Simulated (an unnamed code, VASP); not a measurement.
**Ti (Titanium) in two plane-wave programs**

Wanted: the spread between two codes on one cell, functional and k mesh. The cell is taken from a series of runs on this material, whose earlier steps may have relaxed, scaled, displaced or heated it; both programs get it as it stands. Other levels of theory on this material are compared in a session of their own.

Program: the unnamed code. Level of theory: plane waves, with VASP 6.6.1 beside it; PBEsol. Results are calculated unless marked as measured.

This is not the structure that Ti takes at ambient pressure and room temperature (hexagonal, No. 194); it is a model or a phase of other conditions.

## (1) Starting point

The structure is cubic, space group Im-3m (No. 229). The conventional cell has a = 3.209 Å, b = 3.209 Å, c = 3.209 Å, α = 90.00°, β = 90.00°, γ = 90.00°. Nearest to Ti lie 8 Ti at 2.78 Å.

Structure file:

```cif
data_structure
_symmetry_space_group_name_H-M 'P 1'
_symmetry_Int_Tables_number 1
_cell_length_a 2.7791
_cell_length_b 2.7791
_cell_length_c 2.7791
_cell_angle_alpha 109.471
_cell_angle_beta 109.471
_cell_angle_gamma 109.471
_cell_volume 16.52
loop_
_atom_site_label
_atom_site_type_symbol
_atom_site_fract_x
_atom_site_fract_y
_atom_site_fract_z
_atom_site_occupancy
Ti1 Ti 0.00000 0.00000 0.00000 1
```

## (2) the unnamed code: elastic constants, PBEsol

The unnamed code runs on its default PAW (the set named soft_2) files.

Elastic constants are differences of stresses under small strains, so they test the stress and the mesh.

Input file input.yaml:

```yaml
crystal:
  lattice:
    - [-1.6045007533, 1.6045007533, 1.6045007533]
    - [1.6045007533, -1.6045007533, 1.6045007533]
    - [1.6045007533, 1.6045007533, -1.6045007533]
  atoms:
    - { symbol: Ti, position: [0.0, 0.0, 0.0] }
kpoints:
  mp_grid: { grid: [16, 16, 16] }
hamiltonian:
  xc: pbesol
scf:
  occupations: { method: gaussian, width: 0.1 }
output:
  forces: true
  stress: true
  eigenvalues: true
elastic:
  mode: relaxed_ion
  stencil: two_point
```

Run with:

```sh
dft run input.yaml --threads 2 --pin off --max-ram 5120MiB --backend cpu --events-out ev --progress --plain --runs-dir out
```

Numbers of over 12 decimals in the logs are rounded to 6 here.

Output:

```text
Engine: dft, x86_64-unknown-linux-gnu
Pseudopotentials: kind: paw
Pseudopotential: Ti, paw, valence charge 12, recommended cutoff 420 eV (normal), Ti.paw
Functional definition: PBEsol
  exchange = pbesol_x
  correlation = pbesol_c
Crystal: 1 atoms, lattice volume = 16.523 Å³
Basis set: ecut = 420 eV, 321 PW (Γ), exchange–correlation on 40×40×40 points (8 copies of the dense FFT grid, shifted against one another)
Bands: 10, of which v1, the nominal top of the filled ones, is band 6 counted from 1 (5 counted from 0)
Symmetry: 48 space group operations
Space group: Im-3m (ITA 229), of the structure as read, at distance tolerance 2.5e-5 Å
k-points: 145 of 4096
Non-local potential: Ti, projectors of the file, l = 0: 3, l = 1: 2, l = 2: 3, l = 3: 1
PAW form: soft (Blöchl's): semilocal exchange-correlation on the pseudo side does not see the compensation charge
PAW frozen core: Ti, regenerated for the run's functional, and the local potential with it (the file was generated under x = pbe(κ = 0.804, μ = 0.219515), c = pbe(β = 0.066725))
PAW one-centre angular grid: Ti, 590 points (default); XC on 64 Gauss nodes
Initial density: superposition of atomic densities (neutral atoms: chi_scale 0, normalization atom), corrected by the library's trained network
Initial wavefunctions: pseudopotential atomic-orbital guess
Functional: x = pbesol(κ = 0.804, μ = 0.123457), c = pbesol(β = 0.046)
SCF iter   1: F=—  HF=-2473.799978 eV  |F-HF|=—  |Δ(HF+E_count)|=         —  Δρ=5.21e-3  dr2=2.57e-3  ethr=1.77e-3  ⟨swp⟩=4.4  Hψ=7611  notcnv=0
preconditioner: auto → none  [metal: Δε(μ)=0.013 eV  Ē_g=4.378 eV  σ=0.100 eV  W_gap=0.07  n_scr=0 (ndim 8)  ℏωp=18.3 eV  f_vac=0.000  D(μ)=1.74/eV (n_scr^D=18)]
SCF iter   2: F=—  HF=-2473.798945 eV  |F-HF|=—  |Δ(HF+E_count)|=   1.03e-3  Δρ=1.44e-3  dr2=2.79e-4  ethr=2.14e-5  ⟨swp⟩=3.0  Hψ=3874  notcnv=0  defer=16
SCF iter   3: F=—  HF=-2473.798903 eV  |F-HF|=—  |Δ(HF+E_count)|=   4.19e-5  Δρ=7.95e-4  dr2=4.35e-5  ethr=2.32e-6  ⟨swp⟩=2.2  Hψ=1873  notcnv=0  defer=16
SCF iter   4: F=—  HF=-2473.798905 eV  |F-HF|=—  |Δ(HF+E_count)|=   1.80e-6  Δρ=1.63e-4  dr2=1.89e-6  ethr=3.62e-7  ⟨swp⟩=1.0  Hψ=1434  notcnv=0  defer=16
SCF iter   5: F=—  HF=-2473.798904 eV  |F-HF|=—  |Δ(HF+E_count)|=   1.21e-6  Δρ=1.50e-5  dr2=1.54e-8  ethr=1.58e-8  ⟨swp⟩=1.0  Hψ=1434  notcnv=0  defer=16
SCF iter   6: F=—  HF=-2473.798905 eV  |F-HF|=—  |Δ(HF+E_count)|=   1.28e-6  Δρ=8.78e-7  dr2=6.64e-11  ethr=1.29e-10  ⟨swp⟩=1.0  Hψ=1436  notcnv=0  defer=16
SCF iter   7: F=—  HF=-2473.798905 eV  |F-HF|=—  |Δ(HF+E_count)|=  1.23e-11  Δρ=7.74e-8  dr2=8.82e-13  ethr=5.53e-13 (applied; sched 1.00e-12)  ⟨swp⟩=1.9  Hψ=1747  notcnv=0  defer=16
SCF iter   8: F=-2473.798905 eV  HF=-2473.798905 eV  |F-HF|=4.55e-13  |Δ(HF+E_count)|=    0.00e0  Δρ=5.54e-9  dr2=4.55e-15  ethr=1.00e-12  ⟨swp⟩=4.1  Hψ=4304  notcnv=0
SCF 1 converged in 8 iterations: F = -2473.798905 eV  dr2 = 4.55e-15
  greatest PAW one-centre occupation: 0.999 electrons in one spin orbital (limit 2), on the Ti atom at site 0 (counted from 0), in its partial waves of l = 0
Crystal: 1 atoms, lattice volume = 16.490 Å³
Symmetry: 16 space group operations
k-points: 349 of 4096
Initial density: handed on by an earlier stage of this run
Initial wavefunctions: those handed on with the density
iter 1 solved again at ethr=1.09e-8 eV; its pass at ethr=3.10e-3 eV (dr2=1.31e-6 eV) is discarded
SCF iter   1: F=—  HF=-2473.798883 eV  |F-HF|=—  |Δ(HF+E_count)|=         —  Δρ=1.21e-4  dr2=1.08e-6  ethr=1.09e-8  ⟨swp⟩=2.0  Hψ=22613  notcnv=0
preconditioner: auto → none  [metal: Δε(μ)=0.005 eV  Ē_g=4.364 eV  σ=0.100 eV  W_gap=0.03  n_scr=0 (ndim 8)  ℏωp=18.3 eV  f_vac=0.000  D(μ)=1.73/eV (n_scr^D=18)]
[...]
SCF 2 converged in 6 iterations: F = -2473.798884 eV  dr2 = 1.38e-14
Crystal: 1 atoms, lattice volume = 16.556 Å³
[...]
preconditioner: auto → none  [metal: Δε(μ)=0.005 eV  Ē_g=4.346 eV  σ=0.100 eV  W_gap=0.03  n_scr=0 (ndim 8)  ℏωp=18.3 eV  f_vac=0.000  D(μ)=1.75/eV (n_scr^D=18)]
[...]
SCF 3 converged in 4 iterations: F = -2473.798879 eV  dr2 = 7.29e-14
Symmetry: 8 space group operations
k-points: 621 of 4096
[...]
eigensolver tolerance schedule calibrated: the retry pair's looser diagonalisation under-reported the residual by θ = 0.59 (0.10/decade); ethr = c·dr2/N_el runs at the constant in force after the calibration composes with the one it found (an armed cap, an earlier calibration), c = 9.4e-2
preconditioner: auto → none  [metal: Δε(μ)=0.001 eV  Ē_g=4.355 eV  σ=0.100 eV  W_gap=0.00  n_scr=0 (ndim 8)  ℏωp=18.3 eV  f_vac=0.000  D(μ)=1.74/eV (n_scr^D=18)]
[...]
SCF iter   3: F=—  HF=-2473.798895 eV  |F-HF|=—  |Δ(HF+E_count)|=   5.81e-9  Δρ=7.73e-6  dr2=1.99e-9  ethr=5.51e-10  ⟨swp⟩=1.5  Hψ=6707  notcnv=0
SCF iter   4: F=—  HF=-2473.798895 eV  |F-HF|=—  |Δ(HF+E_count)|=   1.48e-9  Δρ=7.91e-7  dr2=8.89e-11  ethr=1.56e-11  ⟨swp⟩=2.0  Hψ=7139  notcnv=0
SCF iter   5: F=—  HF=-2473.798895 eV  |F-HF|=—  |Δ(HF+E_count)|=  2.73e-11  Δρ=2.31e-7  dr2=6.09e-12  ethr=7.00e-13 (applied; sched 1.00e-12)  ⟨swp⟩=2.2  Hψ=9251  notcnv=0  defer=3
SCF iter   6: F=—  HF=-2473.798895 eV  |F-HF|=—  |Δ(HF+E_count)|=  4.55e-13  Δρ=4.40e-8  dr2=1.87e-13  ethr=4.79e-14 (applied; sched 1.00e-12)  ⟨swp⟩=2.5  Hψ=9174  notcnv=0  defer=54
SCF iter   7: F=-2473.798895 eV  HF=-2473.798895 eV  |F-HF|=9.09e-13  |Δ(HF+E_count)|=  9.09e-13  Δρ=3.91e-9  dr2=1.42e-15  ethr=1.00e-12  ⟨swp⟩=3.7  Hψ=17062  notcnv=0
SCF 4 converged in 7 iterations: F = -2473.798895 eV  dr2 = 1.42e-15
iter 1 solved again at ethr=1.00e-12 eV; its pass at ethr=3.10e-3 eV (dr2=3.69e-11 eV) is discarded
SCF iter   1: F=—  HF=-2473.798895 eV  |F-HF|=—  |Δ(HF+E_count)|=         —  Δρ=6.51e-7  dr2=3.62e-11  ethr=1.00e-12  ⟨swp⟩=2.3  Hψ=40456  notcnv=0
SCF iter   2: F=—  HF=-2473.798895 eV  |F-HF|=—  |Δ(HF+E_count)|=   5.16e-7  Δρ=3.35e-7  dr2=6.59e-12  ethr=3.02e-13 (applied; sched 1.00e-12)  ⟨swp⟩=2.0  Hψ=10066  notcnv=0  defer=47
SCF iter   3: F=—  HF=-2473.798895 eV  |F-HF|=—  |Δ(HF+E_count)|=  1.36e-12  Δρ=1.47e-7  dr2=1.16e-12  ethr=5.49e-14 (applied; sched 1.00e-12)  ⟨swp⟩=2.1  Hψ=9079  notcnv=0  defer=54
SCF iter   4: F=-2473.798895 eV  HF=-2473.798895 eV  |F-HF|=0.00e0  |Δ(HF+E_count)|=  9.09e-13  Δρ=2.83e-8  dr2=5.34e-14  ethr=1.00e-12  ⟨swp⟩=2.8  Hψ=19916  notcnv=0
SCF 5 converged in 4 iterations: F = -2473.798895 eV  dr2 = 5.34e-14
SCF converged after 8 iterations
Free energy (F): -2473.798905 eV
Harris-Foulkes:  -2473.798905 eV  (|F-HF|=4.55e-13)
Internal energy: -2473.790210 eV  (E = F + TS)
E sigma→0 (E₀):  -2473.794557 eV
Entropy (-TS):   -0.008696 eV (-8.696 meV/atom)
Fermi energy:    13.790077 eV
--- Per-component energies (eV) ---
  E_band       = -146.737473
  E_kinetic    = 273.693533
  E_local      = -786.404680  (includes V_loc(G=0)·N_el)
  E_nonlocal   = 9.819891
  E_hartree    = 324.574097
  E_xc         = -96.991812
  E_vxc        = -121.898495  (∫ρ·V_xc dr)
  E_paw        = -1022.845554  (= ΣΔE_a)
  E_vpaw       = -171.096037  (= ΣTr[D̂ρ^β])
  E_aug_tail   = 0.000119  (compensation charges beyond the density's cutoff)
  E_ewald      = -1175.775187
  E_core_change = 0.139384  (= ΣΔE_core)
  E_smearing   = -0.008696  (= −TS)
  E_closure    = -0.000000  (closes the sum)
  Σ components = -2473.798905   (vs F -2473.798905, Δ=0.00e0)
--- Forces (eV/Å), atoms counted from 1 ---
  atom   1  Ti    -0.00000000     0.00000000    -0.00000000
  max |Σ_I F_I| component: 2.98e-32 eV/Å
--- Stress (GPa, compression-positive) ---
       -0.011048      -0.000000       0.000000
       -0.000000      -0.011048      -0.000000
       -0.000000      -0.000000      -0.011048
  P = ⅓ Tr σ = -0.0110 GPa (-0.110 kbar)
--- Band table (eV; the first three rows and the last of 145) ---
  k-point 0: bands = ["-42.3648", "-18.2685", "-18.2685", "-18.2685", "7.7584", "14.8224", "14.8224", "14.8224", "16.7133", "16.7133"]
  k-point 1: bands = ["-42.3586", "-18.3006", "-18.2782", "-18.2687", "7.8987", "14.7559", "14.8041", "14.9272", "16.6344", "16.7171"]
  k-point 2: bands = ["-42.3408", "-18.3915", "-18.3059", "-18.2694", "8.3058", "14.5720", "14.7193", "15.2343", "16.4688", "16.7320"]
  k-point 144: bands = ["-42.0849", "-18.8172", "-18.8172", "-18.8172", "11.5060", "11.5060", "17.9956", "17.9956", "17.9956", "22.5400"]
--- Elastic constants: 2 strain directions × 2 members + reference (group order 48) ---
  dense FFT box of the reference and of every strained cell: 20×20×20
  strains applied: 11, 23; error gains: componentwise 1.00 (the most a stress slope's error grows in a printed constant), spectral 1.73 (1 for all six strains in a standard setting)
  C = ∂σ_k/∂η_j (tension-positive GPa; Voigt order 11 22 33 23 13 12):
       116.282    113.067    113.067      0.000      0.000      0.000
       113.067    116.282    113.067     -0.000     -0.000      0.000
       113.067    113.067    116.282     -0.000      0.000     -0.000
         0.000     -0.000     -0.000     48.986     -0.000      0.000
         0.000     -0.000      0.000      0.000     48.986     -0.000
        -0.000      0.000     -0.000     -0.000     -0.000     48.986
  reference stress σ⁰ (GPa):      0.011      0.011      0.011      0.000     -0.000      0.000
  C* (energy form; C + prestress term) asymmetry max|C*_kj − C*_jk| = 8.527e-14 GPa — a small one proves nothing (zero by symmetry where the batch's group is 432, −43m or m−3m); a large one is finite-difference/SCF noise where every solve meets its electron count
  moduli (Voigt/Reuss/Hill, GPa): K = 114.14/114.14/114.14   G = 30.03/3.83/16.93   E = 48.41   ν = 0.429
  mechanically stable: yes (min eigenvalue of sym C = 3.22 GPa)
  strain η (Voigt 11):  stress-route row diagonal C_11 = 116.28 GPa, energy-path curvature d²(F+E_count+ΔE)/dδ²/Ω₀ = 116.27 GPa
         δ    σ_11 (GPa)             F (eV)   n_scf  n_hpsi   n_pw
    -2.000e-3      -0.2234       -2473.7988837       6   55353    336   relax 0 steps, max|allowed force component| 0.00e0 eV/Å
     2.000e-3       0.2417       -2473.7988791       4   51065    336   relax 0 steps, max|allowed force component| 0.00e0 eV/Å
  strain η (Voigt 23):  stress-route row diagonal C_44 = 48.99 GPa, energy-path curvature d²(F+E_count+ΔE)/dδ²/Ω₀ = 49.00 GPa
         δ    σ_23 (GPa)             F (eV)   n_scf  n_hpsi   n_pw
    -2.000e-3      -0.0980       -2473.7988954       7  107062    336   relax 0 steps, max|allowed force component| 0.00e0 eV/Å
     2.000e-3       0.0980       -2473.7988954       4   87179    336   relax 0 steps, max|allowed force component| 0.00e0 eV/Å
```

The job ended after 11 s (2 threads of Intel Xeon at 2.30GHz, shared host; peak memory 0.48 GiB).

[end of part 1 of 2]

[Lines on the potential files, build, host, timing and source positions are cut from VASP's logs without a mark.]

[Logs are printed without paths, hosts, clocks, repeated set-up lines and the standing remarks that a program may print on its own settings, such as how far it seeks lower states.]

[Hosts, paths, dates, database ids (printed as entryN), source tags and the programs' standing remarks are cut or masked in the printed files.]

[VASP runs that did not converge can be left out without a line of their own.]
